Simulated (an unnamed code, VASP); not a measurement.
**BiPbIO2 in two plane-wave programs**

Wanted: the spread between two codes on one cell, functional and k mesh. The cell is taken from a series of VASP runs on this material, whose earlier steps may have relaxed, scaled or displaced it; both programs get it as it stands.

Main program and level: unnamed code; plane waves, with VASP 6.6.1 beside it; relaxation of cell and atoms at LDA.

## Step 1: The starting structure

Symmetry: I4mm, No. 107, tetragonal system. Conventional cell: a = 3.975 Å, b = 3.975 Å, c = 13.348 Å, α = 90.00°, β = 90.00°, γ = 90.00°. Nearest to Bi lie 4 O at 2.26 Å and 4 I at 3.48 Å. Pb has 4 O at 2.38 Å and 4 I at 3.59 Å nearest. I has 4 Bi at 3.48 Å and 4 Pb at 3.59 Å nearest. Nearest to O lie 2 Bi at 2.26 Å and 2 Pb at 2.38 Å. Farther neighbours and most contacts between anions are not listed.

## Step 2: VASP: relaxation of cell and atoms, LDA

The relaxed volume is the usual yardstick between codes: its relative difference is about their pressure difference at one cell divided by the bulk modulus.

Lines of VASP's logs that name or quote its potential files are left out.

Contents of INCAR:

```
SYSTEM = BiPbIO2
PREC = Accurate
ENCUT = 520
EDIFF = 1E-06
NELM = 100
ISMEAR = 0
SIGMA = 0.03
LREAL = .FALSE.
ALGO = Normal
GGA = CA
NBANDS = 30
LORBIT = 11
LWAVE = .FALSE.
LCHARG = .FALSE.
KPAR = 4
IBRION = 2
NSW = 50
ISIF = 3
EDIFFG = -0.01
```

Contents of POSCAR:

```
BiPbIO2
1.0
   -1.9877375991      1.9877375991      6.6742405542
    1.9877375991     -1.9877375991      6.6742405542
    1.9877375991      1.9877375991     -6.6742405542
Bi Pb I O
1 1 1 2
Direct
    0.3372833543      0.3372833543      0.0000000000
    0.6585315870      0.6585315870      0.0000000000
    0.9915724999      0.9915724999      0.0000000000
    0.2563057794      0.7563057794      0.5000000000
    0.7563057794      0.2563057794      0.5000000000
```

Contents of KPOINTS:

```
Automatic mesh
0
Gamma
8 8 8
0 0 0
```

Potentials, in the order of the species: Bi_d, Pb_d, I and O (LDA family, release 64).

Command:

```bash
mpirun -np 4 vasp_std
```

Numbers of over 12 decimals in the logs are rounded to 6 here.

What it wrote:

```text
[banner, memory and clock lines left out]
running    4 mpi-ranks, on    1 nodes
 distrk:  each k-point on    1 cores,    4 groups
 distr:  one band on    1 cores,    1 groups

 POSCAR found type information on POSCAR BiPbI O
 POSCAR found :  4 types and       5 ions
 LDA part: xc-table for (Slater(with rela. corr.)+CA(PZ))
 , standard interpolation
 POSCAR, INCAR and KPOINTS ok, starting setup
 FFT: planning ... GRIDC
 FFT: planning ... GRID_SOFT
 FFT: planning ... GRID
 WAVECAR not read
 entering main loop
       N       E                     dE             d eps       ncg     rms          rms(c)
DAV:   1     0.555272301406E+03    0.55527E+03   -0.23465E+04  3540   0.179E+03
DAV:   2     0.491255985847E+02   -0.50615E+03   -0.48368E+03  3614   0.493E+02
DAV:   3    -0.279563528177E+02   -0.77082E+02   -0.73429E+02  4598   0.198E+02
DAV:   4    -0.320274078631E+02   -0.40711E+01   -0.40327E+01  4224   0.467E+01
DAV:   5    -0.321926167968E+02   -0.16521E+00   -0.16509E+00  4742   0.104E+01    0.121E+01
DAV:   6    -0.281080983055E+02    0.40845E+01   -0.16466E+01  5506   0.507E+01    0.553E+00
DAV:   7    -0.279511834951E+02    0.15691E+00   -0.27664E+00  4552   0.122E+01    0.293E+00
DAV:   8    -0.279216498159E+02    0.29534E-01   -0.64456E-01  4608   0.498E+00    0.113E+00
DAV:   9    -0.278992864525E+02    0.22363E-01   -0.31513E-02  5784   0.230E+00    0.331E-01
DAV:  10    -0.278999850288E+02   -0.69858E-03   -0.88995E-03  4926   0.925E-01    0.162E-01
DAV:  11    -0.278996809419E+02    0.30409E-03   -0.12151E-03  5458   0.363E-01    0.356E-02
DAV:  12    -0.278997073477E+02   -0.26406E-04   -0.37247E-04  4052   0.105E-01    0.334E-02
DAV:  13    -0.278997008949E+02    0.64529E-05   -0.17522E-05  5652   0.446E-02    0.164E-02
DAV:  14    -0.278996993468E+02    0.15480E-05   -0.11736E-05  4616   0.308E-02    0.357E-03
DAV:  15    -0.278996994471E+02   -0.10030E-06   -0.16045E-06  3036   0.104E-02
   1 F= -.27899699E+02 E0= -.27899699E+02  d E =-.278997E+02
 curvature:   0.00 expect dE= 0.000E+00 dE for cont linesearch  0.000E+00
 trial: gam= 0.00000 g(F)=  0.741E-06 g(S)=  0.127E-05 ort = 0.000E+00 (trialstep = 0.100E+01)
 search vector abs. value=  0.201E-05
 reached required accuracy - stopping structural energy minimisation
```

Parts of OUTCAR (step 2):

```text
ion  position               nearest neighbor table
   1  0.337  0.337  0.000-   4 2.26   5 2.26   4 2.26   5 2.26   3 3.48   3 3.48   3 3.48   3 3.48
                             2 3.69   2 3.69   2 3.69   2 3.69
   2  0.659  0.659  0.000-   4 2.38   5 2.38   4 2.38   5 2.38   3 3.59   3 3.59   3 3.59   3 3.59
                             1 3.69   1 3.69   1 3.69   1 3.69
   3  0.992  0.992  0.000-   1 3.48   1 3.48   1 3.48   1 3.48   2 3.59   2 3.59   2 3.59   2 3.59

  LATTYP: Found a body centered tetragonal cell.
 ALAT       =     3.9754751982
 C/A-ratio  =     3.3577070521

 Subroutine GETGRP returns: Found  8 space group operations
 (whereof  8 operations were pure point group operations)

The static configuration has the point symmetry C_4v.

 Found     59 irreducible k-points:

   k-points           NKPTS =     59   k-points in BZ     NKDIM =     59   number of bands    NBANDS=     30

   dimension x,y,z NGX =    54 NGY =   54 NGZ =   54
   dimension x,y,z NGXF=   108 NGYF=  108 NGZF=  108

   ENCUT  =  520.0 eV  38.22 Ry    6.18 a.u.  13.47 13.47 13.47*2*pi/ulx,y,z

   NELECT =      48.0000    total number of electrons

 k-points in reciprocal lattice and weights: Automatic mesh
   0.00000000  0.00000000  0.00000000       0.002
   0.12500000  0.00000000  0.00000000       0.016
   0.25000000  0.00000000  0.00000000       0.016
   0.37500000  0.00000000  0.00000000       0.016
   0.50000000  0.00000000  0.00000000       0.008
   0.12500000  0.12500000  0.00000000       0.016
   0.25000000  0.12500000  0.00000000       0.031
   0.37500000  0.12500000  0.00000000       0.031
   0.50000000  0.12500000  0.00000000       0.031
[...]
-0.37500000 -0.37500000  0.37500000       0.004
   0.50000000  0.50000000  0.50000000       0.002

 average (electrostatic) potential at core
       1-104.8237       2 -90.2120       3 -89.8485       4 -69.7418       5 -69.7418

 E-fermi :   5.7348

 k-point     1 :       0.0000    0.0000    0.0000
  band No.  band energies     occupation
    ...
     20       3.7519      2.00000
     21       3.7519      2.00000
     22       4.7471      2.00000
     23       4.7471      2.00000
     24       5.0710      2.00000
     25       7.1820      0.00000
     26      10.2072      0.00000
     27      10.8244      0.00000
     28      10.8244      0.00000
     29      11.5132      0.00000
    ...

 k-point     2 :       0.1250    0.0000    0.0000
  band No.  band energies     occupation
    ...
     20       3.6786      2.00000
     21       3.9072      2.00000
     22       4.4769      2.00000
     23       4.8183      2.00000
     24       5.2073      2.00000
     25       7.7646      0.00000
     26       9.7451      0.00000
     27      10.5712      0.00000
     28      10.7142      0.00000
     29      11.5731      0.00000
    ...

 k-point     3 :       0.2500    0.0000    0.0000
  band No.  band energies     occupation
    ...
     20       3.3672      2.00000
     21       4.0189      2.00000
     22       4.6949      2.00000
     23       5.0065      2.00000
     24       5.2645      2.00000
     25       8.5524      0.00000
     26       9.4989      0.00000
     27      10.0626      0.00000
     28      10.5424      0.00000
     29      11.6182      0.00000
    ...

  Total        0.0017227      0.0017227      0.0112093      0.0000000      0.0000000      0.0000000
  in kB        0.0261669      0.0261669      0.1702587      0.0000000      0.0000000      0.0000000
  external PRESSURE =       0.0741975 kB  Pullay stress =       0.0000000 kB

  energy-cutoff  :      520.00
  volume of cell :      105.48
      direct lattice vectors                 reciprocal lattice vectors
    -1.987737599  1.987737599  6.674240554     0.000000000  0.251542256  0.074914890
     1.987737599 -1.987737599  6.674240554     0.251542256  0.000000000  0.074914890
     1.987737599  1.987737599 -6.674240554     0.251542256  0.251542256  0.000000000

 POSITION                                       TOTAL-FORCE (eV/Angst)
 -----------------------------------------------------------------------------------
      0.00000      0.00000      4.50222         0.000000      0.000000     -0.001860
      0.00000      0.00000      8.79040         0.000000      0.000000      0.000846
      0.00000      0.00000     13.23599        -0.000000     -0.000000     -0.002351
      1.98774      0.00000      3.42129         0.000000      0.000000      0.001682
      0.00000      1.98774      3.42129        -0.000000     -0.000000      0.001682
 -----------------------------------------------------------------------------------
    total drift:                               -0.000001     -0.000001      0.000225

  FREE ENERGIE OF THE ION-ELECTRON SYSTEM (eV)
  ---------------------------------------------------
  free  energy   TOTEN  =       -27.8996994471 eV

  energy  without entropy=      -27.8996994471  energy(sigma->0) =      -27.89969945

 reached required accuracy - stopping structural energy minimisation

 total charge
# of ion       s       p       d       tot
------------------------------------------
    1        1.616   0.946  10.025  12.587
    2        1.458   0.537   9.871  11.865
    3        1.515   2.795   0.014   4.324
    4        1.567   3.388   0.000   4.955
    5        1.567   3.388   0.000   4.955
--------------------------------------------------
tot          7.722  11.054  19.910  38.685

[... 3 further parts left out ...]
```

CONTCAR:

```
BiPbIO2
   1.00000000000000
    -1.9877375990999999    1.9877375990999999    6.6742405541999998
     1.9877375990999999   -1.9877375990999999    6.6742405541999998
     1.9877375990999999    1.9877375990999999   -6.6742405541999998
  Bi              Pb              I               O
     1     1     1     2
Direct
     0.3372833542999985    0.3372833542999985    0.0000000000000000
     0.6585315869999988    0.6585315869999988    0.0000000000000000
     0.9915724999000020    0.9915724999000020    0.0000000000000000
     0.2563057794000017    0.7563057794000017    0.5000000000000000
     0.7563057794000017    0.2563057794000017    0.5000000000000000
```

## Step 3: unnamed code: relaxation of cell and atoms, LDA

The unnamed code runs on its default PAW (the set named soft_2) files.

The same cell, functional (in two slightly different forms), mesh and smearing now go to the unnamed code, which takes its cutoff from its data sets.

Contents of input.yaml:

```yaml
crystal:
  lattice:
    - [-1.9877375991, 1.9877375991, 6.6742405542]
    - [1.9877375991, -1.9877375991, 6.6742405542]
    - [1.9877375991, 1.9877375991, -6.6742405542]
  atoms:
    - { symbol: Bi, position: [0.3372833543, 0.3372833543, 0.0] }
    - { symbol: Pb, position: [0.658531587, 0.658531587, 0.0] }
    - { symbol: I, position: [0.9915724999, 0.9915724999, 0.0] }
    - { symbol: O, position: [0.2563057794, 0.7563057794, 0.5] }
    - { symbol: O, position: [0.7563057794, 0.2563057794, 0.5] }
hamiltonian:
  xc: lda
  pseudopotentials: { kind: paw }
kpoints:
  mp_grid: { grid: [8, 8, 8] }
scf:
  occupations: { method: gaussian, width: 0.03 }
relax:
  f_tol: 0.01
  max_steps: 60
  cell: { stress_tol: 0.05 }
output:
  forces: true
  stress: true
```

Command:

```bash
dft run input.yaml --threads 4 --pin off --max-ram 9216MiB --backend cpu --events-out ev --progress --plain --runs-dir out
```

What it wrote:

```text
basis.fft_grid_basis auto: the FFT boxes are laid along the combinations [[1, 0, 1], [0, 1, 1], [0, 0, 1]] of the cell's own vectors, 3.975, 3.975 and 7.242 Å long. The dense box has 27×27×50 points. Along the cell's own vectors, as sized, it would have 50×50×50, 3.43 times as many. Of the 8 symmetry operations that the crystal satisfies within crystal.symmetry.tolerance (time reversal apart; of a slab, those that ke [...]
Engine: dft, aarch64-unknown-linux-gnu
Pseudopotentials: kind: paw
Pseudopotential: Bi, paw, valence charge 15, recommended cutoff 420 eV (normal), Bi.paw
Pseudopotential: Pb, paw, valence charge 14, recommended cutoff 420 eV (normal), Pb.paw
Pseudopotential: I, paw, valence charge 17, recommended cutoff 420 eV (normal), I.paw
Pseudopotential: O, paw, valence charge 6, recommended cutoff 420 eV (normal), O.paw
Functional definition: SPW92
  exchange = slater_x
  correlation = pw_c
Crystal: 5 atoms, lattice volume = 105.482 Å³
Basis set: ecut = 420 eV, 2067 PW (Γ), FFT grids on a1+a3, a2+a3, a3
Bands: 35, of which v1, the nominal top of the filled ones, is band 29 counted from 1 (28 counted from 0)
Symmetry: 8 space group operations
Space group: I4mm (ITA 107), of the structure as read, at distance tolerance 4.7e-5 Å
k-points: 59 of 512 (time reversal used)
Non-local potential: Bi, projectors of the file, l = 0: 2, l = 1: 2, l = 2: 2, l = 3: 2
Non-local potential: Pb, projectors of the file, l = 0: 2, l = 1: 2, l = 2: 2, l = 3: 2
Non-local potential: I, projectors of the file, l = 0: 2, l = 1: 2, l = 2: 2, l = 3: 2
Non-local potential: O, projectors of the file, l = 0: 2, l = 1: 2, l = 2: 1
PAW form: soft (Blöchl's): semilocal exchange-correlation on the pseudo side does not see the compensation charge
PAW frozen core: Bi, regenerated for the run's functional, and the local potential with it (the file was generated under x = pbe(κ = 0.804, μ = 0.219515), c = pbe(β = 0.066725))
PAW frozen core: Pb, regenerated for the run's functional, and the local potential with it (the file was generated under x = pbe(κ = 0.804, μ = 0.219515), c = pbe(β = 0.066725))
PAW frozen core: I, regenerated for the run's functional, and the local potential with it (the file was generated under x = pbe(κ = 0.804, μ = 0.219515), c = pbe(β = 0.066725))
PAW frozen core: O, regenerated for the run's functional, and the local potential with it (the file was generated under x = pbe(κ = 0.804, μ = 0.219515), c = pbe(β = 0.066725))
PAW one-centre angular grid: Bi, 590 points (default); XC on 64 Gauss nodes
PAW one-centre angular grid: Pb, 590 points (default); XC on 64 Gauss nodes
PAW one-centre angular grid: I, 590 points (default); XC on 64 Gauss nodes
PAW one-centre angular grid: O, 110 points (default); XC on 64 Gauss nodes
Initial density: superposition of atomic densities (neutral atoms: chi_scale 0, normalization atom), corrected by the library's trained network
Initial wavefunctions: pseudopotential atomic-orbital guess
Functional: x = slater, c = lda
SCF iter   1: F=—  HF=-32155.155174 eV  |F-HF|=—  |Δ(HF+E_count)|=         —  Δρ=1.25e-2  dr2=1.53e-1  ethr=1.77e-3  ⟨swp⟩=8.4  Hψ=10166  notcnv=0  defer=4
preconditioner: auto → Resta (q_TF=auto, 2.469 Å⁻¹)  ε∞=3.4  [insulator: Δε(μ)=1.531 eV  Ē_g=16.036 eV  σ=0.030 eV  W_gap=1.00  n_scr=32 (ndim 8)  ℏωp=25.0 eV  f_vac=0.005  D(μ)=0.00/eV (n_scr^D=0)  ε∞_Penn≈3.4]
SCF iter   2: F=—  HF=-32155.124161 eV  |F-HF|=—  |Δ(HF+E_count)|=   3.10e-2  Δρ=4.90e-3  dr2=2.64e-2  ethr=2.64e-4  ⟨swp⟩=2.0  Hψ=2894  notcnv=0  defer=98
SCF iter   3: F=—  HF=-32155.118351 eV  |F-HF|=—  |Δ(HF+E_count)|=   5.81e-3  Δρ=9.08e-4  dr2=6.67e-4  ethr=4.55e-5  ⟨swp⟩=2.0  Hψ=2935  notcnv=0  defer=102
SCF iter   4: F=—  HF=-32155.118194 eV  |F-HF|=—  |Δ(HF+E_count)|=   1.58e-4  Δρ=2.21e-4  dr2=5.66e-5  ethr=1.15e-6  ⟨swp⟩=2.0  Hψ=3666  notcnv=0  defer=102
SCF iter   5: F=—  HF=-32155.118161 eV  |F-HF|=—  |Δ(HF+E_count)|=   3.24e-5  Δρ=5.67e-5  dr2=2.68e-6  ethr=9.76e-8  ⟨swp⟩=2.0  Hψ=3666  notcnv=0  defer=102
SCF iter   6: F=—  HF=-32155.118161 eV  |F-HF|=—  |Δ(HF+E_count)|=   6.37e-7  Δρ=1.31e-5  dr2=1.54e-7  ethr=4.62e-9  ⟨swp⟩=2.0  Hψ=3674  notcnv=0  defer=102
SCF iter   7: F=-32155.118161 eV  HF=-32155.118161 eV  |F-HF|=5.60e-9  |Δ(HF+E_count)|=   5.41e-8  Δρ=2.79e-6  dr2=8.45e-9  ethr=1.72e-10  ⟨swp⟩=5.0  Hψ=7585  notcnv=0
SCF 1 converged in 7 iterations: F = -32155.118161 eV  dr2 = 8.45e-9
  greatest PAW one-centre occupation: 1.000 electrons in one spin orbital (limit 2), on the I atom at site 2 (counted from 0), in its partial waves of l = 2
relax step   1: F+E_penalty+E_count = -32155.11816053 eV  Δ(F+E_penalty+E_count) = +0.000e0 eV  max|allowed force component| = 9.308e-2 eV/Å  Δτ_max = 0.0000 Å  P = -0.246 GPa  Ω = 105.482 Å³  (7 SCF iters, dr2 threshold 1.00e-7 eV, accepted)
[...]
relax step   2: F+E_penalty+E_count = -32155.11844115 eV  Δ(F+E_penalty+E_count) = -2.806e-4 eV  max|allowed force component| = 7.957e-2 eV/Å  Δτ_max = 0.0089 Å  P = +0.173 GPa  Ω = 105.386 Å³  energy of the carried Pulay correction = +2.082e-4 eV  (6 SCF iters, dr2 threshold 5.00e-7 eV, accepted)
[...]
relax step   3: F+E_penalty+E_count = -32155.11878670 eV  Δ(F+E_penalty+E_count) = -3.455e-4 eV  max|allowed force component| = 1.919e-3 eV/Å  Δτ_max = 0.0045 Å  P = +0.009 GPa  Ω = 105.392 Å³  energy of the carried Pulay correction = +1.946e-4 eV  (6 SCF iters, dr2 threshold 3.96e-7 eV, accepted)
[...]
relax step   4: F+E_penalty+E_count = -32155.11857866 eV  Δ(F+E_penalty+E_count) = +2.080e-4 eV  max|allowed force component| = 1.892e-3 eV/Å  Δτ_max = 0.0000 Å  P = +0.007 GPa  Ω = 105.392 Å³  stress off target by 3.22e-2 GPa  SCF on the basis re-selected at this cell (its energy is not comparable with the rows above)  (8 SCF iters)
basis re-selected at this cell: Δ(F+E_penalty+E_count) = +2.080e-4 eV, ΔP = -0.002 GPa vs the last step (what re-selecting the basis moved, of the pressure what is left beyond the Pulay correction that the steps carried, after the strain that the cell walked since its last selection, with what the two solves' SCF thresholds leave and, on support functions, any second-order correction that the steps lacked; it is no m [...]
SCF converged after 8 iterations
Free energy (F): -32155.118579 eV
Harris-Foulkes:  -32155.118579 eV  (|F-HF|=0.00e0)
Internal energy: -32155.118579 eV  (E = F + TS)
E sigma→0 (E₀):  -32155.118579 eV
Fermi energy:    9.852099 eV
--- Per-component energies (eV) ---
  E_band       = -455.367699
  E_kinetic    = 1130.187628
  E_local      = -4935.281560  (includes V_loc(G=0)·N_el)
  E_nonlocal   = 937.104956
  E_hartree    = 2062.851768
  E_xc         = -644.266998
  E_vxc        = -596.095214  (∫ρ·V_xc dr)
  E_paw        = -25408.232171  (= ΣΔE_a)
  E_vpaw       = -1116.991557  (= ΣTr[D̂ρ^β])
  E_aug_tail   = 0.004513  (compensation charges beyond the density's cutoff)
  E_ewald      = -5298.379174
  E_core_change = 0.892460  (= ΣΔE_core)
  E_smearing   = -0.000000  (= −TS)
  E_closure    = 0.000000  (closes the sum)
  Σ components = -32155.118579   (vs F -32155.118579, Δ=0.00e0)
--- Forces (eV/Å), atoms counted from 1 ---
  atom   1  Bi     0.00000000    -0.00000000    -0.00187887
  atom   2  Pb     0.00000000     0.00000000    -0.00189119
  atom   3  I      0.00000000     0.00000000     0.00048368
  atom   4  O      0.00000000     0.00000000     0.00164575
  atom   5  O     -0.00000000     0.00000000     0.00164575
  max |Σ_I F_I| component: 5.13e-6 eV/Å
--- Stress (GPa, compression-positive) ---
       -0.005383      -0.000000       0.000000
       -0.000000      -0.005383      -0.000000
        0.000000      -0.000000       0.032206
  P = ⅓ Tr σ = 0.0071 GPa (0.071 kbar)
--- Relaxed structure (3 steps of the walk, 3 accepted, 1 SCFs on fresh bases) ---
  F+E_penalty+E_count = -32155.11857866 eV   max|allowed force component| = 1.892e-3 eV/Å   (the final SCF, on the basis selected at the relaxed cell)
  cell:  # Å, volume = 105.3918 Å³
    - [-1.986159, 1.986159, 6.679113]
    - [1.986159, -1.986159, 6.679113]
    - [1.986159, 1.986159, -6.679113]
  atoms:
    - { symbol: Bi, position: [0.336955, 0.336955, 0] }
    - { symbol: Pb, position: [0.658818, 0.658818, 0] }
    - { symbol: I, position: [0.991517, 0.991517, 0] }
    - { symbol: O, position: [0.256355, 0.756355, 0.5] }
    - { symbol: O, position: [0.756355, 0.256355, 0.5] }
```

It took 17 s on 4 threads of Arm Neoverse V2, shared host; peak memory 0.52 GiB.

## Step 4: Side by side

Known differences besides the potentials themselves: the two LDA forms differ slightly; both relaxations stop at a tolerance, which leaves soft axes loose, and VASP keeps its plane-wave basis; the data sets hold 58 valence electrons in the unnamed code (default PAW (the set named soft_2) files) and 48 in VASP; the cutoff is 420 eV in the unnamed code and 520 eV in VASP; VASP's log shows a relativistic correction to its local exchange, the unnamed code's none; the unnamed code adds a Pulay correction to the stress that steers its cell, VASP none. Total energies have different zeros and are not compared.

The two programs side by side:

| quantity | unnamed code | VASP | difference |
| --- | --- | --- | --- |
| volume (Å³) | 105.39 | 105.48 | -0.09 % |
| edge a after relaxation, in the typed setting (Å) | 7.246 | 7.242 | +0.05 % |

The walks stopped with 0.01 GPa left in the unnamed code and 0.01 GPa in VASP; each walk ends within a tolerance, so the volume difference is uncertain by about these residues over the bulk modulus, most in soft cells.

## Step 5: Summary of results

* difference in volume (relaxation of cell and atoms, LDA): -0.086 %

The difference in volume is -0.086 % (relaxation of cell and atoms, LDA), within the 1.2 % picked in this series as the mark of a large difference, as far as the stopping tolerances let one tell. How closely two codes agree says nothing of how well the functional describes the real material.

[Lines on the potential files, build, host, timing and source positions are cut from VASP's logs without a mark.]

[Logs are printed without paths, hosts, clocks, repeated set-up lines and the standing remarks that a program may print on its own settings, such as how far it seeks lower states.]

[Hosts, paths, dates, database ids (printed as entryN), source tags and the programs' standing remarks are cut or masked in the printed files.]
